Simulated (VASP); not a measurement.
# Settings for MgO: G0W0 in imaginary time on PBE

MgO, Fm-3m (no. 225), 2 atoms in the cell. PBE, GW; PAW potentials Mg_GW, O_GW (PBE set). VASP 6.6.1.

Wanted: quasiparticle gap at the zone centre within 0.1 eV; correction of the gap between the band edges on the mesh within 0.1 eV.

GW scheme: G0W0 low-scaling; Iterations: 1; Orbital cutoff (eV): 500.

Correction of the gap between the band edges on the mesh: the quasiparticle gap less the starting one, each between the band edges on the mesh, wherever they lie.

POSCAR:
```
MgO
1.0
    0.0000000000      2.0970013927      2.0970013927
    2.0970013927      0.0000000000      2.0970013927
    2.0970013927      2.0970013927      0.0000000000
Mg O
1 1
Direct
    0.0000000000      0.0000000000      0.0000000000
    0.5000000000      0.5000000000      0.5000000000
```

The series start from Grid for exchange (PRECFOCK): Normal; Frequency points: 12; Response cutoff (eV): 130; Band count (at most all that the basis holds): filled + 1.5 x plane waves under ENCUTGW; k mesh: 2 2 2; Groups of time points: set by MAXMEM. Each series keeps the choices made before it, and each single choice may use up half of a tolerance. Times cover all steps of a run.

## Grid for exchange (PRECFOCK)

| Grid for exchange (PRECFOCK) | Quasiparticle gap at the zone centre (eV) | Correction of the gap between the band edges on the mesh (eV) | Time (s) |
|---|---|---|---|
| Normal | 6.43 | 1.83 | 98 |
| Fast | 6.43 | 1.83 | 23 |
| Low | 6.43 | 1.82 | 23 |

Chosen: Fast, the fastest of those that stay within half of the tolerance.

## Frequency points

| Frequency points | Quasiparticle gap at the zone centre (eV) | Correction of the gap between the band edges on the mesh (eV) | Time (s) |
|---|---|---|---|
| 4 | 7.32 | 2.71 | 10 |
| 6 | 6.39 | 1.79 | 15 |
| 8 | 6.67 | 2.07 | 16 |
| 12 | 6.43 | 1.83 | 23 |
| 16 | 6.52 | 1.92 | 35 |
| 20 (reference) | 6.52 | 1.92 | 71 |

Chosen: 16, the loosest value from which every tighter one stays within half of the tolerance.

## Response cutoff (eV)

| Response cutoff (eV) | Quasiparticle gap at the zone centre (eV) | Correction of the gap between the band edges on the mesh (eV) | Time (s) |
|---|---|---|---|
| 50 | 6.26 | 1.66 | 49 |
| 100 | 6.39 | 1.79 | 35 |
| 130 | 6.52 | 1.92 | 35 |
| 150 | 6.58 | 1.98 | 32 |
| 200 (reference) | 6.68 | 2.08 | 35 |

Chosen: 200; the next looser run is off by more than half of the tolerance, so convergence isn't shown beyond this value.

## Band count (at most all that the basis holds)

| Band count (at most all that the basis holds) | Quasiparticle gap at the zone centre (eV) | Correction of the gap between the band edges on the mesh (eV) | Time (s) |
|---|---|---|---|
| filled + 0.15 x plane waves under ENCUTGW | 6.46 | 1.86 | 39 |
| filled + 0.4 x plane waves under ENCUTGW | 6.58 | 1.97 | 35 |
| filled + 0.8 x plane waves under ENCUTGW | 6.66 | 2.05 | 32 |
| filled + 1.5 x plane waves under ENCUTGW | 6.68 | 2.08 | 35 |
| filled + 2.0 x plane waves under ENCUTGW (reference) | 6.68 | 2.08 | 35 |

Chosen: filled + 0.8 x plane waves under ENCUTGW.

## k mesh

| k mesh | Quasiparticle gap at the zone centre (eV) | Correction of the gap between the band edges on the mesh (eV) | Time (s) |
|---|---|---|---|
| 2 2 2 | 6.66 | 2.05 | 32 |
| 4 4 4 (reference) | 7.46 | 2.61 | 188 |

Chosen: 4 4 4; the next looser run is off by more than half of the tolerance, so convergence isn't shown beyond this value.

## Groups of time points

| Groups of time points | Quasiparticle gap at the zone centre (eV) | Correction of the gap between the band edges on the mesh (eV) | Time (s) |
|---|---|---|---|
| set by MAXMEM | 7.46 | 2.61 | 188 |
| 2 | 7.46 | 2.61 | 207 |
| 4 | 7.46 | 2.61 | 180 |

Chosen: set by MAXMEM; no other choice that stays within half of the tolerance saves 30 % of the time.

A joint check of all choices isn't shown.

## The input

INCAR.step1:
```
SYSTEM = MgO
ALGO = Normal
EDIFF = 1E-8
ENCUT = 500
GGA = PE
ISMEAR = 0
LASPH = .True.
LCHARG = .False.
LREAL = .False.
LWAVE = .True.
NELM = 150
PREC = Accurate
SIGMA = 0.05
```

INCAR.step2, as INCAR.step1 but for:
```
- ALGO = Normal
- NELM = 150
+ ALGO = Exact
+ ISTART = 1
+ LOPTICS = .True.
+ NBANDS = 96
+ NELM = 1
```

INCAR.step3:
```
SYSTEM = MgO
ALGO = G0W0R
ENCUT = 500
ENCUTGW = 200
GGA = PE
ISMEAR = 0
ISTART = 1
LASPH = .True.
LCHARG = .False.
LFOCKSTD = .True.
LREAL = .False.
LWAVE = .False.
MAXMEM = 1800
NBANDS = 96
NBANDSGW = 8
NOMEGA = 16
PREC = Accurate
PRECFOCK = Fast
SIGMA = 0.05
```

KPOINTS:
```
Automatic mesh
0
Gamma
  4 4 4
  0 0 0
```

Commands (each step's output is kept before the next begins):
```
cat potpaw_PBE.64/Mg_GW/POTCAR potpaw_PBE.64/O_GW/POTCAR > POTCAR
cp INCAR.step1 INCAR
mpirun -np 4 vasp_std > vasp.out
cp INCAR.step2 INCAR
mpirun -np 4 vasp_std > vasp.out
cp INCAR.step3 INCAR
mpirun -np 4 vasp_std > vasp.out
```

The chosen input took VASP 6.6.1 188 s on 4 cores (Intel Xeon Platinum 8259CL @ 2.50GHz (Skylake/Cascade Lake)), a shared host.

## An input that fails: NCORE = 2 in the GW step

It stopped.

Changes against the starting input:
```
(step 3)
+ NCORE = 2
```
